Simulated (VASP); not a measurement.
# TePb: cell size against the level of theory, part 2 of 3

How close do the usual functionals, with and without dispersion, come to the cell of TePb? LASPH is on for some levels and off for others; the table marks which. The start is a cell from a database of measured crystal structures.

VASP 6.6.1, plane waves and PAW; the level of theory is named at each step.

So far. Step 2 (Relaxation with LDA): It ends with forces that vanish by symmetry and a pressure of -0.01 GPa. The volume lies -3.4 % from that of the database's start, which holds the thermal and zero-point expansion of its experiment. LDA is known to overbind. The conventional cell has a = 6.388 Å.

## 3. Relaxation with PBE

This step: PBE; plane waves and PAW (Te, Pb_d) (VASP 6.6.1).

PBE, the usual starting point, adds the gradient of the density.

Contents of INCAR:

```
SYSTEM = TePb
PREC = Accurate
ENCUT = 520
EDIFF = 1E-06
NELM = 100
ISMEAR = -1
SIGMA = 0.05
LREAL = .FALSE.
ALGO = Normal
GGA = PE
NBANDS = 16
LORBIT = 11
LWAVE = .FALSE.
LCHARG = .FALSE.
KPAR = 2
IBRION = 2
NSW = 60
ISIF = 3
EDIFFG = -0.01
```

Contents of POSCAR:

```
TePb
1.0
    0.0000000000      3.2310000000      3.2310000000
    3.2310000000      0.0000000000      3.2310000000
    3.2310000000      3.2310000000      0.0000000000
Te Pb
1 1
Direct
    0.5000000000      0.5000000000      0.5000000000
    0.0000000000      0.0000000000      0.0000000000
```

Contents of KPOINTS:

```
Automatic mesh
0
Gamma
5 5 5
0 0 0
```

Potentials, in the order of the species: Te and Pb_d (PBE family, release 64).

Run with:

```bash
mpirun -np 2 vasp_std
```

Numbers of over 12 decimals in the logs are rounded to 6 here.

Log:

```text
[banner, memory and clock lines left out]
running    2 mpi-ranks, on    1 nodes
 distrk:  each k-point on    1 cores,    2 groups
 distr:  one band on    1 cores,    1 groups

 POSCAR found type information on POSCAR TePb
 POSCAR found :  2 types and       2 ions
 LDA part: xc-table for (Slater+PW92), standard interpolation
 POSCAR, INCAR and KPOINTS ok, starting setup
 FFT: planning ... GRIDC
 FFT: planning ... GRID_SOFT
 FFT: planning ... GRID
 WAVECAR not read
 entering main loop
       N       E                     dE             d eps       ncg     rms          rms(c)
DAV:   1     0.148036662853E+03    0.14804E+03   -0.93733E+03   328   0.120E+03
DAV:   2     0.206340760530E+01   -0.14597E+03   -0.14158E+03   344   0.305E+02
DAV:   3    -0.737428550903E+01   -0.94377E+01   -0.94108E+01   424   0.826E+01
DAV:   4    -0.761647259180E+01   -0.24219E+00   -0.24216E+00   408   0.155E+01
DAV:   5    -0.762418849137E+01   -0.77159E-02   -0.77159E-02   464   0.229E+00    0.341E+00
DAV:   6    -0.750448947362E+01    0.11970E+00   -0.27988E-01   472   0.381E+00    0.212E+00
DAV:   7    -0.750099849021E+01    0.34910E-02   -0.82970E-02   400   0.147E+00    0.919E-01
DAV:   8    -0.750278117549E+01   -0.17827E-02   -0.96308E-03   392   0.102E+00    0.142E-01
DAV:   9    -0.750271773617E+01    0.63439E-04   -0.11871E-03   464   0.375E-01    0.561E-02
DAV:  10    -0.750274519239E+01   -0.27456E-04   -0.15332E-04   368   0.101E-01    0.198E-02
DAV:  11    -0.750275161909E+01   -0.64267E-05   -0.32585E-05   424   0.440E-02    0.151E-02
DAV:  12    -0.750275143892E+01    0.18017E-06   -0.16552E-06   320   0.949E-03
   1 F= -.75027514E+01 E0= -.75027507E+01  d E =-.750275E+01
 curvature:   0.00 expect dE= 0.000E+00 dE for cont linesearch  0.000E+00
 trial: gam= 0.00000 g(F)=  0.188E-62 g(S)=  0.551E-01 ort = 0.000E+00 (trialstep = 0.100E+01)
 search vector abs. value=  0.551E-01
 bond charge predicted
       N       E                     dE             d eps       ncg     rms          rms(c)
DAV:   1    -0.820193726591E+01   -0.69919E+00   -0.22627E+01   408   0.808E+01    0.435E+00
DAV:   2    -0.763172387955E+01    0.57021E+00   -0.11391E+00   400   0.171E+01    0.166E+00
DAV:   3    -0.752184398040E+01    0.10988E+00   -0.46399E-01   408   0.101E+01    0.368E-01
DAV:   4    -0.752209086555E+01   -0.24689E-03   -0.77871E-03   352   0.887E-01    0.268E-01
DAV:   5    -0.752198234333E+01    0.10852E-03   -0.18076E-03   392   0.365E-01    0.772E-02
DAV:   6    -0.752195159771E+01    0.30746E-04   -0.16865E-04   424   0.193E-01    0.244E-02
DAV:   7    -0.752195842116E+01   -0.68234E-05   -0.96062E-06   352   0.333E-02    0.317E-03
DAV:   8    -0.752195908642E+01   -0.66526E-06   -0.80792E-07   288   0.135E-02
   2 F= -.75219591E+01 E0= -.75219586E+01  d E =-.192076E-01
 trial-energy change:   -0.019208  1 .order   -0.019967   -0.055131    0.015197
 step:   0.7725(harm=  0.7839)  dis= 0.00000  next Energy=    -7.523697 (dE=-0.209E-01)
 bond charge predicted
       N       E                     dE             d eps       ncg     rms          rms(c)
DAV:   1    -0.755971094541E+01   -0.37753E-01   -0.10958E+00   408   0.163E+01    0.101E+00
DAV:   2    -0.752890218189E+01    0.30809E-01   -0.59093E-02   416   0.399E+00    0.373E-01
DAV:   3    -0.752357162333E+01    0.53306E-02   -0.22040E-02   408   0.221E+00    0.767E-02
DAV:   4    -0.752361261319E+01   -0.40990E-04   -0.35837E-04   352   0.177E-01    0.572E-02
DAV:   5    -0.752364038351E+01   -0.27770E-04   -0.97868E-05   368   0.845E-02    0.139E-02
DAV:   6    -0.752363904018E+01    0.13433E-05   -0.75571E-06   408   0.411E-02    0.482E-03
DAV:   7    -0.752363756737E+01    0.14728E-05   -0.51219E-07   208   0.474E-03    0.952E-04
DAV:   8    -0.752363768248E+01   -0.11511E-06   -0.31493E-08   176   0.177E-03
   3 F= -.75236377E+01 E0= -.75236372E+01  d E =-.208862E-01
 curvature:  -0.39 expect dE=-0.255E-06 dE for cont linesearch -0.255E-06
 trial: gam=-0.00343 g(F)=  0.354E-61 g(S)=  0.652E-06 ort = 0.190E-03 (trialstep = 0.955E+00)
 search vector abs. value=  0.108E-09
 reached required accuracy - stopping structural energy minimisation
```

Elapsed: 25 s, on 2 MPI ranks of AMD EPYC 7R43, shared host; peak memory 0.35 GiB; 47 s of CPU time.

From OUTCAR (step 3):

```text
The static configuration has the point symmetry O_h .

 Found     10 irreducible k-points:

   NELECT =      20.0000    total number of electrons

 E-fermi :   5.5213

 k-point     1 :       0.0000    0.0000    0.0000
  band No.  band energies     occupation
    ...
      6      -6.6155      2.00000
      7      -0.7018      2.00000
      8       3.8475      2.00000
      9       3.8475      2.00000
     10       3.8475      2.00000
     11       9.0337      0.00000
     12       9.0337      0.00000
     13       9.0337      0.00000
     14      10.9189      0.00000
     15      10.9189      0.00000
    ...

 k-point     2 :       0.2000    0.0000    0.0000
  band No.  band energies     occupation
    ...
      6      -6.3012      2.00000
      7      -1.5547      2.00000
      8       3.9453      2.00000
      9       3.9453      2.00000
     10       4.2651      2.00000
     11       7.6008      0.00000
     12       7.9006      0.00000
     13       7.9006      0.00000
     14      10.8540      0.00000
     15      11.6086      0.00000
    ...

  Total        0.0030023      0.0030023      0.0030023     -0.0000000     -0.0000000     -0.0000000
  in kB        0.0679361      0.0679361      0.0679361     -0.0000000     -0.0000000     -0.0000000
  external PRESSURE =       0.0679361 kB  Pullay stress =       0.0000000 kB

  energy-cutoff  :      520.00
  volume of cell :       70.80
      direct lattice vectors                 reciprocal lattice vectors
    -0.000000000  3.283552036  3.283552036    -0.152274121  0.152274121  0.152274121
     3.283552036 -0.000000000  3.283552036     0.152274121 -0.152274121  0.152274121
     3.283552036  3.283552036  0.000000000     0.152274121  0.152274121 -0.152274121

 POSITION                                       TOTAL-FORCE (eV/Angst)
 -----------------------------------------------------------------------------------
      3.28355      3.28355      3.28355         0.000000     -0.000000     -0.000000
      0.00000     -0.00000      0.00000        -0.000000      0.000000      0.000000
 -----------------------------------------------------------------------------------
    total drift:                               -0.000000      0.000000      0.000000

  FREE ENERGIE OF THE ION-ELECTRON SYSTEM (eV)
  ---------------------------------------------------
  free  energy   TOTEN  =        -7.5236376825 eV

  energy  without entropy=       -7.5236366435  energy(sigma->0) =       -7.52363716

 total charge
# of ion       s       p       d       tot
------------------------------------------
    1        1.374   1.989   0.015   3.379
    2        1.461   0.552   9.830  11.843
--------------------------------------------------
tot          2.835   2.541   9.845  15.222

[... 8 parts as in an earlier step ...]

[... 5 further parts left out ...]
```

CONTCAR:

```
TePb
   1.00000000000000
    -0.0000000000000000    3.2835520358715899    3.2835520358715899
     3.2835520358715899   -0.0000000000000000    3.2835520358715899
     3.2835520358715899    3.2835520358715899    0.0000000000000000
  Te              Pb
     1     1
Direct
     0.5000000000000000    0.5000000000000000    0.5000000000000000
     0.0000000000000000    0.0000000000000000    0.0000000000000000
```

The steps of the relaxation:

| step | energy less that of the first step (eV) | largest force (eV/Å) | pressure (GPa) | volume (Å³) |
| --- | --- | --- | --- | --- |
| 1 | 0.0000 | 0.0000 | 2.07 | 67.46 |
| 2 | -0.0192 | 0.0000 | -0.54 | 71.81 |
| 3 | -0.0209 | 0.0000 | 0.01 | 70.80 |

| conventional cell, symmetrised | before | after | change |
| --- | --- | --- | --- |
| a (Å) | 6.462 | 6.567 | +1.6 % |
| b (Å) | 6.462 | 6.567 | +1.6 % |
| c (Å) | 6.462 | 6.567 | +1.6 % |
| volume (Å³/atom) | 33.73 | 35.40 | +5.0 % |

Final coordinates:

```cif
data_structure
_symmetry_space_group_name_H-M 'P 1'
_symmetry_Int_Tables_number 1
_cell_length_a 4.6436
_cell_length_b 4.6436
_cell_length_c 4.6436
_cell_angle_alpha 60.000
_cell_angle_beta 60.000
_cell_angle_gamma 60.000
_cell_volume 70.80
loop_
_atom_site_label
_atom_site_type_symbol
_atom_site_fract_x
_atom_site_fract_y
_atom_site_fract_z
_atom_site_occupancy
Te1 Te 0.50000 0.50000 0.50000 1
Pb2 Pb 0.00000 0.00000 0.00000 1
```

This step gave:

* free energy (TOTEN): -7.524 eV
* Fermi energy: 5.521 eV
* pressure: 0.006794 GPa
* SCF cycles over all ionic steps: 28
* gap on the k-mesh: 1.236 eV
* least direct gap on the k-mesh: 1.274 eV

It ends at 35.40 Å³/atom, +5.0 % from the start, with 0.01 GPa left. The conventional cell has a = 6.567 Å.

## 4. Relaxation with r2SCAN

This step: r2SCAN; plane waves and PAW (Te, Pb_d) (VASP 6.6.1).

r2SCAN adds the kinetic-energy density, costs more than a GGA and is run with LASPH.

Changes to INCAR since step 3:

```diff
@@ -9,3 +9,4 @@
 ALGO = Normal
-GGA = PE
+METAGGA = R2SCAN
+LASPH = .TRUE.
 NBANDS = 16
```

POSCAR is that of step 3.

KPOINTS is that of step 3.

Run with:

```bash
mpirun -np 2 vasp_std
```

Log:

```text
[banner, memory and clock lines left out]
running    2 mpi-ranks, on    1 nodes
[...]
[... a notice as in an earlier step ...]

 LDA part: xc-table for (None), standard interpolation
 POSCAR, INCAR and KPOINTS ok, starting setup
[...]
entering main loop
       N       E                     dE             d eps       ncg     rms          rms(c)
DAV:   1     0.734895739276E+02    0.73490E+02   -0.95945E+03   320   0.123E+03
DAV:   2    -0.772257882595E+02   -0.15072E+03   -0.14625E+03   344   0.312E+02
DAV:   3    -0.868198264756E+02   -0.95940E+01   -0.95635E+01   424   0.839E+01
DAV:   4    -0.870620856260E+02   -0.24226E+00   -0.24223E+00   424   0.156E+01
[...]
DAV:  11    -0.826945974405E+02   -0.83958E-05   -0.18326E-05   408   0.406E-02    0.870E-02
DAV:  12    -0.826945981317E+02   -0.69119E-06   -0.60858E-05   480   0.100E-01    0.171E-02
DAV:  13    -0.826945972693E+02    0.86242E-06   -0.21981E-06   320   0.221E-02
   1 F= -.82694597E+02 E0= -.82694597E+02  d E =-.826946E+02
[...]
2 F= -.82703846E+02 E0= -.82703846E+02  d E =-.924909E-02
 trial-energy change:   -0.009249  1 .order   -0.009977   -0.031803    0.011850
 step:   0.7079(harm=  0.7285)  dis= 0.00000  next Energy=   -82.705595 (dE=-0.110E-01)
[...]
N       E                     dE             d eps       ncg     rms          rms(c)
DAV:   1    -0.827376719431E+02   -0.33825E-01   -0.10524E+00   408   0.163E+01    0.100E+00
DAV:   2    -0.827099184550E+02    0.27753E-01   -0.57282E-02   408   0.396E+00    0.379E-01
DAV:   3    -0.827054503115E+02    0.44681E-02   -0.19355E-02   408   0.221E+00    0.693E-02
DAV:   4    -0.827055053194E+02   -0.55008E-04   -0.36839E-04   368   0.163E-01    0.467E-02
DAV:   5    -0.827055385178E+02   -0.33198E-04   -0.98210E-05   336   0.499E-02    0.329E-02
DAV:   6    -0.827055471183E+02   -0.86005E-05   -0.13033E-05   448   0.248E-02    0.152E-02
DAV:   7    -0.827055488213E+02   -0.17030E-05   -0.42866E-06   400   0.251E-02    0.238E-03
DAV:   8    -0.827055477222E+02    0.10991E-05   -0.33414E-07   184   0.823E-03    0.129E-03
DAV:   9    -0.827055473513E+02    0.37086E-06   -0.17516E-07   176   0.302E-03
   3 F= -.82705547E+02 E0= -.82705547E+02  d E =-.109501E-01
[...]
reached required accuracy - stopping structural energy minimisation
```

Run time: 2.1 min. Hardware: 2 MPI ranks; peak memory 0.39 GiB; 4.2 min of CPU time.

OUTCAR, selected parts (step 4):

```text
  Total        0.0051344      0.0051344      0.0051344      0.0000000      0.0000000     -0.0000000
  in kB        0.1178954      0.1178954      0.1178954      0.0000000      0.0000000     -0.0000000
  external PRESSURE =       0.1178954 kB  Pullay stress =       0.0000000 kB

 POSITION                                       TOTAL-FORCE (eV/Angst)
 -----------------------------------------------------------------------------------
      3.26757      3.26757      3.26757         0.000000     -0.000000      0.000000
      0.00000      0.00000      0.00000        -0.000000      0.000000     -0.000000
 -----------------------------------------------------------------------------------
    total drift:                               -0.000000      0.000000      0.000000

  FREE ENERGIE OF THE ION-ELECTRON SYSTEM (eV)
  ---------------------------------------------------
  free  energy   TOTEN  =       -82.7055473513 eV

  energy  without entropy=      -82.7055472728  energy(sigma->0) =      -82.70554731

[... 2 parts as in an earlier step ...]

[... 2 further parts left out ...]
[key lines of the parts left out:]
E-fermi :   5.6948
```

The PAW data sets were made with PBE, which is usual practice but a small mismatch for other functionals.

Step by step:

| step | energy less that of the first step (eV) | largest force (eV/Å) | pressure (GPa) | volume (Å³) |
| --- | --- | --- | --- | --- |
| 1 | 0.0000 | 0.0000 | 1.57 | 67.46 |
| 2 | -0.0092 | 0.0000 | -0.56 | 70.75 |
| 3 | -0.0109 | 0.0000 | 0.01 | 69.78 |

| conventional cell, symmetrised | before | after | change |
| --- | --- | --- | --- |
| a (Å) | 6.462 | 6.535 | +1.1 % |
| b (Å) | 6.462 | 6.535 | +1.1 % |
| c (Å) | 6.462 | 6.535 | +1.1 % |
| volume (Å³/atom) | 33.73 | 34.89 | +3.4 % |

The relaxed structure:

```xyz
2
Lattice="0.0000 3.2676 3.2676 3.2676 0.0000 3.2676 3.2676 3.2676 0.0000" Properties=species:S:1:pos:R:3 pbc="T T T"
Te    3.2676    3.2676    3.2676
Pb    0.0000    0.0000    0.0000
```

It ends at 34.89 Å³/atom, +3.4 % from the start, with 0.01 GPa left. The conventional cell has a = 6.535 Å.

## 5. Relaxation with PBE + D3(BJ)

This step: PBE with D3(BJ); plane waves and PAW (Te, Pb_d) (VASP 6.6.1).

A dispersion term adds the long-range attraction that semilocal functionals lack. D3 with Becke-Johnson damping keeps a finite attraction at short range.

Changes to INCAR since step 4:

```diff
@@ -9,4 +9,4 @@
 ALGO = Normal
-METAGGA = R2SCAN
-LASPH = .TRUE.
+GGA = PE
+IVDW = 12
 NBANDS = 16
```

POSCAR is that of step 4.

KPOINTS is that of step 4.

Run with:

```bash
mpirun -np 2 vasp_std
```

Log:

```text
[... set-up lines as in an earlier step ...]
 entering main loop
       N       E                     dE             d eps       ncg     rms          rms(c)
[... 12 cycles as in an earlier step ...]
   1 F= -.83074182E+01 E0= -.83074174E+01  d E =-.830742E+01
[...]
N       E                     dE             d eps       ncg     rms          rms(c)
DAV:   1    -0.750656969426E+01   -0.38181E-02   -0.43929E-02   408   0.339E+00    0.202E-01
DAV:   2    -0.750537003873E+01    0.11997E-02   -0.23102E-03   400   0.800E-01    0.749E-02
DAV:   3    -0.750515332833E+01    0.21671E-03   -0.88211E-04   408   0.449E-01    0.154E-02
DAV:   4    -0.750515225268E+01    0.10756E-05   -0.15096E-05   344   0.376E-02    0.116E-02
DAV:   5    -0.750514967847E+01    0.25742E-05   -0.38657E-06   376   0.178E-02    0.306E-03
DAV:   6    -0.750514961274E+01    0.65732E-07   -0.27531E-07   176   0.832E-03
   2 F= -.83074732E+01 E0= -.83074724E+01  d E =-.549958E-04
 trial-energy change:   -0.000055  1 .order   -0.000047   -0.000109    0.000015
 step:   0.9100(harm=  0.8789)  dis= 0.00000  next Energy=    -8.307474 (dE=-0.557E-04)
 reached required accuracy - stopping structural energy minimisation
```

Elapsed: 14 s, on 2 MPI ranks; peak memory 0.37 GiB.

OUTCAR, selected parts (step 5):

```text
 Edisp (eV)   -0.80467

 Edisp (eV)   -0.80232

  Total      -0.00535    -0.00535    -0.00535    -0.00000     0.00000     0.00000
  in kB      -0.12682    -0.12682    -0.12682    -0.00000     0.00000     0.00000
  external pressure =       -0.13 kB  Pullay stress =        0.00 kB

 POSITION                                       TOTAL-FORCE (eV/Angst)
 -----------------------------------------------------------------------------------
      3.23403      3.23403      3.23403         0.000000     -0.000000     -0.000000
      3.23403      3.23403      0.00000        -0.000000      0.000000      0.000000
 -----------------------------------------------------------------------------------
    total drift:                                0.000000      0.000000      0.000000

  FREE ENERGIE OF THE ION-ELECTRON SYSTEM (eV)
  ---------------------------------------------------
  free  energy   TOTEN  =        -8.3074731502 eV

  energy  without entropy=       -8.3074717456  energy(sigma->0) =       -8.30747245

[... 2 parts as in an earlier step ...]

[... 2 further parts left out ...]
[key lines of the parts left out:]
E-fermi :   6.0512
```

Little changed from the start: no atom moved by 0.005 Å and no cell edge by 0.1 %.

It ends at 33.82 Å³/atom, +0.3 % from the start, with -0.01 GPa left. The conventional cell has a = 6.468 Å. Against plain PBE, the dispersion term moves a by -1.5 %.

## 6. Relaxation with r2SCAN + rVV10

This step: r2SCAN with rVV10; plane waves and PAW (Te, Pb_d) (VASP 6.6.1).

LUSE_VDW switches on a nonlocal correlation term for dispersion.

Changes to INCAR since step 5:

```diff
@@ -9,4 +9,8 @@
 ALGO = Normal
-GGA = PE
-IVDW = 12
+METAGGA = R2SCAN
+LUSE_VDW = .TRUE.
+IVDW_NL = 2
+BPARAM = 11.95
+CPARAM = 0.0093
+LASPH = .TRUE.
 NBANDS = 16
```

POSCAR is that of step 5.

KPOINTS is that of step 5.

Run with:

```bash
mpirun -np 2 vasp_std
```

Log:

```text
[banner, memory and clock lines left out]
running    2 mpi-ranks, on    1 nodes
[...]
|                                                                             |
|               ----> ADVICE to this user running VASP <----                  |
|                                                                             |
|     You have switched on vdW-DFT.                                           |
|     This routine was written and supplied by Jiri Klimes. We recommend      |
|     that you carefully read and cite the following publications:            |
|       J. Klimes, D.R. Bowler, A. Michelides                                 |
|          J. Phys.: Cond Matt. 22 022201 (2010)                              |
|       J. Klimes, D.R. Bowler, A. Michelides                                 |
|          Phys. Rev. B. 83, 195131 (2011)                                    |
|     and references therein.                                                 |
|                                                                             |

[...]
DAV:   3    -0.821426076142E+02    0.13275E-02   -0.57678E-03   400   0.121E+00    0.376E-02
Total rVV10 correction in eV:      0.5596604    24.6817130
Total rVV10 correction in eV:      0.5596604    24.6817130
DAV:   4    -0.821426257826E+02   -0.18168E-04   -0.11042E-04   368   0.905E-02    0.241E-02
Total rVV10 correction in eV:      0.5595194    24.6817130
Total rVV10 correction in eV:      0.5595194    24.6817130
DAV:   5    -0.821426382536E+02   -0.12471E-04   -0.32491E-05   344   0.280E-02    0.168E-02
Total rVV10 correction in eV:      0.5594874    24.6817130
Total rVV10 correction in eV:      0.5594874    24.6817130
DAV:   6    -0.821426408854E+02   -0.26317E-05   -0.37133E-06   408   0.133E-02    0.907E-03
Total rVV10 correction in eV:      0.5594449    24.6817130
Total rVV10 correction in eV:      0.5594449    24.6817130
DAV:   7    -0.821426417167E+02   -0.83135E-06   -0.13779E-06   208   0.155E-02
Total rVV10 correction in eV:      0.5594365    24.6817130
Total rVV10 correction in eV:      0.5594365    24.6817130
Total rVV10 correction in eV:      0.5594444    24.6817130
Total rVV10 correction in eV:      0.5594444    24.6817130
   3 F= -.82142642E+02 E0= -.82142642E+02  d E =-.294779E-02
[...]
reached required accuracy - stopping structural energy minimisation
```

Run time: 4.3 min. Hardware: 2 MPI ranks; peak memory 0.72 GiB.

OUTCAR, selected parts (step 6):

```text
  Total        0.0097163      0.0097163      0.0097163      0.0000000      0.0000000      0.0000000
  in kB        0.2267992      0.2267992      0.2267992      0.0000000      0.0000000      0.0000000
  external PRESSURE =       0.2267992 kB  Pullay stress =       0.0000000 kB

 POSITION                                       TOTAL-FORCE (eV/Angst)
 -----------------------------------------------------------------------------------
      3.24973      3.24973      3.24973        -0.000000      0.000000     -0.000000
      0.00000      0.00000      0.00000         0.000000     -0.000000      0.000000
 -----------------------------------------------------------------------------------
    total drift:                               -0.000000      0.000000      0.000000

  FREE ENERGIE OF THE ION-ELECTRON SYSTEM (eV)
  ---------------------------------------------------
  free  energy   TOTEN  =       -82.1426417167 eV

  energy  without entropy=      -82.1426415968  energy(sigma->0) =      -82.14264166

[... 2 parts as in an earlier step ...]

[... 2 further parts left out ...]
[key lines of the parts left out:]
E-fermi :   5.8597
```

It ends at 34.32 Å³/atom, +1.7 % from the start, with 0.02 GPa left. The conventional cell has a = 6.499 Å. Against plain r2SCAN, the dispersion term moves a by -0.5 %.

(Part 2 of 3 ends here.)

[Lines on the potential files, build, host, timing and source positions are cut from VASP's logs without a mark.]

[Logs are printed without paths, hosts, clocks, repeated set-up lines and the standing remarks that a program may print on its own settings, such as how far it seeks lower states.]

[Hosts, paths, dates, database ids (printed as entryN), source tags and the programs' standing remarks are cut or masked in the printed files.]

[A measured line is paired with the nearest computed mode of its activity, which favours agreement.]

[In band tables of VASP the shares of atoms and orbitals are scaled to a sum of 1 inside the atoms' spheres.]
